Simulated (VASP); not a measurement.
V2Cu5Te6Se2 (a cell with a defect), 15 atoms in the cell. The cell holds a defect, 15 atoms: a = 8.390 Å, b = 8.390 Å, c = 8.390 Å, α = 58.88°, β = 58.88°, γ = 58.88°. 

```yaml
Program: VASP 6.6.1
Task: single point
Functional: PBE
Potentials_or_basis: VASP PAW PBE potentials, release 64 (V_sv, Cu, Te, Se)
Cutoff: 520 eV
k_mesh: 1 × 1 × 1
Occupations: fermi-dirac, width 0.05 eV
Spin: no spin polarisation
Dipole_correction: no
Charge: -1
Further_INCAR_settings: LREAL = Auto; ALGO = Fast; EDIFF = 1e-06; NBANDS = 78; NELECT = 130.0
```

Potentials or basis: VASP PAW PBE potentials, release 64 (V_sv, Cu, Te, Se).

The run is started by

```bash
$ cat potpaw_PBE.64/V_sv/POTCAR potpaw_PBE.64/Cu/POTCAR potpaw_PBE.64/Te/POTCAR potpaw_PBE.64/Se/POTCAR > POTCAR
$ mpirun -np 1 vasp_gam > vasp.out
```

Hardware: 1 thread of Intel(R) Xeon(R) Platinum 8259CL CPU @ 2.50GHz (Skylake/Cascade Lake), with other jobs on the host.

Question: Estimate the wall time of this run.

Answer: Wall time 2.7 min on 1 thread of Intel(R) Xeon(R) Platinum 8259CL CPU @ 2.50GHz (Skylake/Cascade Lake), with other jobs on the host, peak memory 0.57 GiB. Counts: scf iterations 23, k points 1.
